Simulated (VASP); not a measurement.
A run of VASP 6.6.1:

The input INCAR:

```
PREC = Accurate ; ENCUT = 600
EDIFF = 1E-6 ; ISMEAR = 0
SIGMA = 0.02 ; LREAL = F
LASPH = T ; NELM = 100
ALGO = Fast ; ISIF = 4
LWAVE = F ; LCHARG = F
GGA = PE ; IBRION = 2
NSW = 50 ; EDIFFG = -0.01
```

KPOINTS

```
regular mesh
0
Gamma
  10 10 10
```

The input POSCAR:

```
SrC2
1.0
   -2.0820028771      2.0820028771      3.4365500650
    2.0820028771     -2.0820028771      3.4365500650
    2.0820028771      2.0820028771     -3.4365500650
Sr C
1 2
Direct
    0.0000000000      0.0000000000      0.0000000000
    0.4073486929      0.4073486929      0.0000000000
    0.5926513071      0.5926513071      0.0000000000
```

Potentials or basis: VASP PAW PBE potentials, release 64 (Sr_sv, C).

The run is started by

```console
$ cat potpaw_PBE.64/Sr_sv/POTCAR potpaw_PBE.64/C/POTCAR > POTCAR
$ mpirun -np 1 vasp_std > vasp.out
```

Hardware: 1 thread of Intel(R) Xeon(R) 6975P-C (Granite Rapids) (shared host).

Problem. Estimate the wall time of this run.

Solution. Run time: 3.4 min on 1 thread of Intel(R) Xeon(R) 6975P-C (Granite Rapids), with other jobs on the host, peak memory 0.28 GiB. Counts: scf iterations 69, k points 102, ion steps 7.
